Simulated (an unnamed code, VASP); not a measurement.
## AlRu: VASP beside the unnamed code

Aim: how closely do two programs agree when they are given the same cell, functional and k mesh? The cell is taken from a series of runs on this material, whose earlier steps may have relaxed, scaled, displaced or heated it; both programs get it as it stands.

Method: plane waves, with VASP 6.6.1 beside it; LDA, in the unnamed code.

## (1) The starting structure

Symmetry: Cmmm, No. 65, orthorhombic system. The conventional cell has a = 4.052 Å, b = 4.194 Å, c = 2.994 Å, α = 90.00°, β = 90.00°, γ = 90.00°. Nearest to Al lie 8 Ru at 2.52 to 2.58 Å. Nearest to Ru lie 8 Al at 2.52 to 2.58 Å. Farther neighbours are not listed.

## (2) VASP: zone-centre phonons, LDA

Second derivatives magnify differences that forces hide, and they need a tight electronic threshold.

Lines of VASP's logs that name or quote its potential files are left out.

Input file INCAR:

```
SYSTEM = AlRu
PREC = Accurate
ENCUT = 500
EDIFF = 1E-08
NELM = 120
ISMEAR = 1
SIGMA = 0.2
LREAL = .FALSE.
ALGO = Normal
GGA = PW92
NBANDS = 14
LASPH = .TRUE.
LORBIT = 11
LWAVE = .FALSE.
LCHARG = .FALSE.
ISIF = 2
IBRION = 8
GGA_COMPAT = .FALSE.
KPAR = 2
```

Input file POSCAR:

```
AlRu
1.0
    2.9153998999     -0.0503706884      0.0000000000
   -0.0503706884      2.9153998999      0.0000000000
    0.0000000000      0.0000000000      2.9944418616
Al Ru
1 1
Direct
    0.0000000000      0.0000000000      0.0000000000
    0.5000000000      0.5000000000      0.5000000000
```

Input file KPOINTS:

```
Automatic mesh
0
Gamma
16 16 16
0 0 0
```

The projector-augmented-wave data sets are Al and Ru_pv (LDA family, release 64).

The run is started by

```console
$ mpirun -np 2 vasp_std
```

Numbers of over 12 decimals in the logs are rounded to 6 here.

Log:

```text
[banner, memory and clock lines left out]
running    2 mpi-ranks, on    1 nodes
 distrk:  each k-point on    1 cores,    2 groups
 distr:  one band on    1 cores,    1 groups

 POSCAR found type information on POSCAR AlRu
 POSCAR found :  2 types and       2 ions
|                                                                             |
|               ----> ADVICE to this user running VASP <----                  |
|                                                                             |
|     You enforced a specific xc type in the INCAR file but a different       |
|     [... a line on the potential file left out ...]
|     I HOPE YOU KNOW WHAT YOU ARE DOING!                                     |
|                                                                             |

 LDA part: xc-table for (Slater(with rela. corr.)+PW92), standard interpolation
 POSCAR, INCAR and KPOINTS ok, starting setup
 FFT: planning ... GRIDC
 FFT: planning ... GRID_SOFT
 FFT: planning ... GRID
 WAVECAR not read
 entering main loop
       N       E                     dE             d eps       ncg     rms          rms(c)
DAV:   1     0.110597341086E+03    0.11060E+03   -0.92942E+03 19116   0.111E+03
DAV:   2    -0.149770353762E+02   -0.12557E+03   -0.11999E+03 20406   0.316E+02
DAV:   3    -0.168230169796E+02   -0.18460E+01   -0.18310E+01 22416   0.404E+01
DAV:   4    -0.168372497824E+02   -0.14233E-01   -0.14229E-01 23660   0.357E+00
DAV:   5    -0.168374766430E+02   -0.22686E-03   -0.22680E-03 23388   0.373E-01    0.137E+01
DAV:   6    -0.162351619056E+02    0.60231E+00   -0.24872E+00 19548   0.183E+01    0.254E+00
DAV:   7    -0.161677480215E+02    0.67414E-01   -0.19413E-01 19626   0.522E+00    0.239E+00
DAV:   8    -0.161478880611E+02    0.19860E-01   -0.20792E-02 23256   0.111E+00    0.208E-01
DAV:   9    -0.161477497143E+02    0.13835E-03   -0.70416E-04 23016   0.153E-01    0.133E-01
DAV:  10    -0.161477331856E+02    0.16529E-04   -0.38859E-05 22436   0.744E-02    0.146E-02
DAV:  11    -0.161477319771E+02    0.12085E-05   -0.50548E-06 23346   0.276E-02    0.773E-03
DAV:  12    -0.161477318920E+02    0.85070E-07   -0.14650E-07 23062   0.413E-03    0.127E-03
DAV:  13    -0.161477318894E+02    0.25771E-08   -0.59842E-09 17980   0.844E-04
   1 F= -.16147732E+02 E0= -.16147324E+02  d E =-.122233E-02
 Linear response reoptimize wavefunctions to high precision
DAV:   1    -0.161477318894E+02   -0.63665E-11   -0.57005E-10 17638   0.231E-04
 Linear response DOF=           4
 Linear response progress:
  Degree of freedom:   1/  4
       N       E                     dE             d eps       ncg     rms          rms(c)
RMM:   1    -0.649584641260E-02   -0.64958E-02    0.42070E-03 60388   0.114E+00
RMM:   2    -0.605279435562E-02    0.44305E-03   -0.39514E-04 48759   0.148E-01    0.624E-02
RMM:   3    -0.599171293820E-02    0.61081E-04   -0.17006E-04 48282   0.808E-02    0.296E-02
RMM:   4    -0.605678066747E-02   -0.65068E-04   -0.89529E-05 51628   0.548E-02    0.705E-03
RMM:   5    -0.606005609586E-02   -0.32754E-05   -0.25408E-06 49788   0.151E-02    0.188E-03
RMM:   6    -0.606359755512E-02   -0.35415E-05   -0.23676E-07 56856   0.409E-03    0.731E-04
RMM:   7    -0.606214114874E-02    0.14564E-05   -0.25054E-08 53327   0.120E-03    0.107E-04
RMM:   8    -0.606227314421E-02   -0.13200E-06   -0.28828E-09 56035   0.314E-04    0.778E-05
RMM:   9    -0.606234751560E-02   -0.74371E-07   -0.26929E-10 59687   0.901E-05    0.213E-05
RMM:  10    -0.606235357127E-02   -0.60557E-08   -0.46855E-10 58103   0.330E-05    0.440E-06
 first order change of Fermi-energy  -0.17953E-03
 force on displaced ion       1 direction 1 :  -8.709  -1.275   0.000
 Linear response progress:
  Degree of freedom:   2/  4
       N       E                     dE             d eps       ncg     rms          rms(c)
RMM:   1    -0.707162753716E-02   -0.70716E-02    0.66014E-03 33689   0.123E+00
RMM:   2    -0.657786860914E-02    0.49376E-03   -0.45317E-04 27545   0.158E-01    0.672E-02
RMM:   3    -0.649112824282E-02    0.86740E-04   -0.23019E-04 26990   0.913E-02    0.308E-02
RMM:   4    -0.655954306079E-02   -0.68415E-04   -0.10898E-04 28866   0.591E-02    0.756E-03
RMM:   5    -0.656216927512E-02   -0.26262E-05   -0.31700E-06 27687   0.167E-02    0.213E-03
RMM:   6    -0.656691081613E-02   -0.47415E-05   -0.35548E-07 31280   0.477E-03    0.801E-04
RMM:   7    -0.656501451746E-02    0.18963E-05   -0.37372E-08 29848   0.143E-03    0.111E-04
RMM:   8    -0.656511801964E-02   -0.10350E-06   -0.38690E-09 31040   0.350E-04    0.868E-05
RMM:   9    -0.656519909408E-02   -0.81074E-07   -0.38956E-10 33219   0.920E-05    0.138E-05
RMM:  10    -0.656521095760E-02   -0.11864E-07   -0.23224E-11 31965   0.391E-05    0.439E-06
RMM:  11    -0.656521303187E-02   -0.20743E-08    0.75919E-11 35045   0.156E-05    0.263E-06
 first order change of Fermi-energy  -0.18050E-03
 force on displaced ion       1 direction 3 :   0.000   0.000  -9.122
 Linear response progress:
  Degree of freedom:   3/  4
       N       E                     dE             d eps       ncg     rms          rms(c)
RMM:   1    -0.528282831596E+00   -0.52828E+00    0.41582E+00 33877   0.643E+01
RMM:   2    -0.638327893312E+00   -0.11005E+00   -0.11917E-01 48322   0.308E+00    0.156E-01
RMM:   3    -0.638498671210E+00   -0.17078E-03   -0.21436E-03 56984   0.366E-01    0.880E-02
RMM:   4    -0.638030009823E+00    0.46866E-03   -0.21681E-04 57814   0.137E-01    0.206E-02
RMM:   5    -0.637961259036E+00    0.68751E-04   -0.16439E-05 61538   0.345E-02    0.976E-03
RMM:   6    -0.637912321052E+00    0.48938E-04   -0.16890E-06 62727   0.103E-02    0.807E-04
RMM:   7    -0.637913781027E+00   -0.14600E-05   -0.24395E-07 64937   0.233E-03    0.363E-04
RMM:   8    -0.637915489282E+00   -0.17083E-05   -0.10565E-07 65265   0.836E-04    0.117E-04
RMM:   9    -0.637916303656E+00   -0.81437E-06   -0.99290E-08 66741   0.399E-04    0.624E-05
RMM:  10    -0.637917374252E+00   -0.10706E-05   -0.41713E-08 66556   0.256E-04    0.738E-06
RMM:  11    -0.637917348441E+00    0.25811E-07   -0.33912E-08 74164   0.151E-04    0.384E-06
RMM:  12    -0.637917276037E+00    0.72404E-07   -0.18579E-08 72093   0.112E-04    0.192E-06
RMM:  13    -0.637917255768E+00    0.20269E-07   -0.11719E-08 73100   0.911E-05    0.881E-07
RMM:  14    -0.637917254691E+00    0.10768E-08   -0.94209E-09 74806   0.791E-05    0.698E-07
 first order change of Fermi-energy   0.90160E-03
 force on displaced ion       2 direction 1 :  -8.717  -1.278   0.000
 Linear response progress:
  Degree of freedom:   4/  4
       N       E                     dE             d eps       ncg     rms          rms(c)
RMM:   1    -0.534716940818E+00   -0.53472E+00    0.42246E+00 19275   0.641E+01
RMM:   2    -0.644144252111E+00   -0.10943E+00   -0.11897E-01 27323   0.305E+00    0.162E-01
RMM:   3    -0.644395200015E+00   -0.25095E-03   -0.21615E-03 31793   0.356E-01    0.915E-02
RMM:   4    -0.644009090450E+00    0.38611E-03   -0.22181E-04 31865   0.137E-01    0.205E-02
RMM:   5    -0.643928611940E+00    0.80479E-04   -0.17537E-05 34350   0.345E-02    0.106E-02
RMM:   6    -0.643861797136E+00    0.66815E-04   -0.19224E-06 34335   0.102E-02    0.653E-04
RMM:   7    -0.643864029836E+00   -0.22327E-05   -0.44638E-07 36405   0.235E-03    0.344E-04
RMM:   8    -0.643867726361E+00   -0.36965E-05   -0.25445E-07 36163   0.792E-04    0.131E-04
RMM:   9    -0.643868892508E+00   -0.11661E-05   -0.18955E-07 36560   0.424E-04    0.541E-05
RMM:  10    -0.643869820023E+00   -0.92752E-06   -0.10960E-07 37760   0.262E-04    0.714E-06
RMM:  11    -0.643869787141E+00    0.32883E-07   -0.75930E-08 40265   0.149E-04    0.359E-06
RMM:  12    -0.643869719175E+00    0.67966E-07   -0.55645E-08 40931   0.112E-04    0.125E-06
RMM:  13    -0.643869690561E+00    0.28614E-07   -0.33839E-08 41235   0.908E-05    0.778E-07
RMM:  14    -0.643869693288E+00   -0.27272E-08   -0.29051E-08 39960   0.793E-05    0.557E-07
 first order change of Fermi-energy   0.20916E-02
 force on displaced ion       2 direction 3 :   0.000   0.000  -9.124
 Linear response finished
```

Hardware: 2 MPI ranks of Intel Xeon Platinum 8488C (Sapphire Rapids), shared host.

OUTCAR, selected parts (step 2):

```text
ion  position               nearest neighbor table
   1  0.000  0.000  0.000-   2 2.52   2 2.52   2 2.52   2 2.52   2 2.58   2 2.58   2 2.58   2 2.58

  LATTYP: Found a base centered orthorhombic cell.
 ALAT       =     4.0517631675
 B/A-ratio  =     1.0351624257
 C/A-ratio  =     0.7390466169

 Subroutine GETGRP returns: Found  8 space group operations
 (whereof  8 operations were pure point group operations)

The static configuration has the point symmetry D_2h.

 Found    657 irreducible k-points:

   k-points           NKPTS =    657   k-points in BZ     NKDIM =    657   number of bands    NBANDS=     14

   dimension x,y,z NGX =    24 NGY =   24 NGZ =   24
   dimension x,y,z NGXF=    48 NGYF=   48 NGZF=   48

   ENCUT  =  500.0 eV  36.75 Ry    6.06 a.u.   5.32  5.32  5.46*2*pi/ulx,y,z

   NELECT =      17.0000    total number of electrons

 k-points in reciprocal lattice and weights: Automatic mesh
   0.00000000  0.00000000  0.00000000       0.000
   0.06250000 -0.00000000  0.00000000       0.001
   0.12500000 -0.00000000  0.00000000       0.001
   0.18750000  0.00000000  0.00000000       0.001
   0.25000000 -0.00000000  0.00000000       0.001
   0.31250000  0.00000000  0.00000000       0.001
   0.37500000  0.00000000  0.00000000       0.001
   0.43750000 -0.00000000  0.00000000       0.001
   0.50000000 -0.00000000  0.00000000       0.000
[...]
-0.43750000  0.43750000  0.50000000       0.000
   0.50000000  0.50000000  0.50000000       0.000

 average (electrostatic) potential at core
       1 -66.0174       2 -67.7109

  Total        0.8583039      0.8583039      0.0727845      0.7851561      0.0000000      0.0000000
  in kB       54.0466996     54.0466996      4.5831812     49.4406423      0.0000000      0.0000000
  external PRESSURE =      37.5588601 kB  Pullay stress =       0.0000000 kB

  energy-cutoff  :      500.00
  volume of cell :       25.44
      direct lattice vectors                 reciprocal lattice vectors
     2.915399900 -0.050370688  0.000000000     0.343108539  0.005928042  0.000000000
    -0.050370688  2.915399900  0.000000000     0.005928042  0.343108539  0.000000000
     0.000000000  0.000000000  2.994441862     0.000000000  0.000000000  0.333952051

 POSITION                                       TOTAL-FORCE (eV/Angst)
 -----------------------------------------------------------------------------------
      0.00000      0.00000      0.00000         0.000000      0.000000      0.000000
      1.43251      1.43251      1.49722        -0.000000      0.000000      0.000000
 -----------------------------------------------------------------------------------
    total drift:                                0.000000     -0.000000     -0.000000

 Eigenvectors and eigenvalues of the dynamical matrix
 ----------------------------------------------------

   1 f  =   10.705373 THz    67.263840 2PiTHz  357.092793 cm-1    44.273844 meV
             X         Y         Z           dx          dy          dz
      0.000000  0.000000  0.000000     0.628140    0.628140    0.000000
      1.432515  1.432515  1.497221    -0.324716   -0.324716   -0.000000

   2 f  =   10.231651 THz    64.287362 2PiTHz  341.291156 cm-1    42.314691 meV
             X         Y         Z           dx          dy          dz
      0.000000  0.000000  0.000000    -0.000000   -0.000000    0.888402
      1.432515  1.432515  1.497221     0.000000    0.000000   -0.459066

   3 f  =    9.237038 THz    58.038020 2PiTHz  308.114413 cm-1    38.201301 meV
             X         Y         Z           dx          dy          dz
      0.000000  0.000000  0.000000     0.628159   -0.628159   -0.000000
      1.432515  1.432515  1.497221    -0.324678    0.324678    0.000000

   4 f/i=    0.000456 THz     0.002862 2PiTHz    0.015196 cm-1     0.001884 meV
             X         Y         Z           dx          dy          dz
      0.000000  0.000000  0.000000    -0.000000    0.000000    0.459066
      1.432515  1.432515  1.497221    -0.000000    0.000000    0.888402

   5 f/i=    0.001430 THz     0.008987 2PiTHz    0.047709 cm-1     0.005915 meV
             X         Y         Z           dx          dy          dz
      0.000000  0.000000  0.000000     0.324678   -0.324678    0.000000
      1.432515  1.432515  1.497221     0.628159   -0.628159    0.000000

   6 f/i=    0.002304 THz     0.014477 2PiTHz    0.076854 cm-1     0.009529 meV
             X         Y         Z           dx          dy          dz
      0.000000  0.000000  0.000000    -0.324716   -0.324716    0.000000
      1.432515  1.432515  1.497221    -0.628140   -0.628140    0.000000

 ELASTIC MODULI CONTR FROM IONIC RELAXATION (kBar)
 Direction    XX          YY          ZZ          XY          YZ          ZX
 --------------------------------------------------------------------------------
 XX           0.0000      0.0000      0.0000      0.0000      0.0000      0.0000
 YY           0.0000      0.0000      0.0000      0.0000      0.0000      0.0000
 ZZ           0.0000      0.0000      0.0000      0.0000      0.0000      0.0000
 XY           0.0000      0.0000      0.0000      0.0000      0.0000      0.0000
 YZ           0.0000      0.0000      0.0000      0.0000      0.0000      0.0000
 ZX           0.0000      0.0000      0.0000      0.0000      0.0000      0.0000
 --------------------------------------------------------------------------------
```

This run has no spin polarisation. Its electron count is odd, so without a moment it is a metal by construction. Energies printed during the response cycles are not total energies of the cell.

(Continued in part 2 of 2.)

[Lines on the potential files, build, host, timing and source positions are cut from VASP's logs without a mark.]

[Logs are printed without paths, hosts, clocks, repeated set-up lines and the standing remarks that a program may print on its own settings, such as how far it seeks lower states.]

[Hosts, paths, dates, database ids (printed as entryN), source tags and the programs' standing remarks are cut or masked in the printed files.]

[VASP runs that did not converge can be left out without a line of their own.]
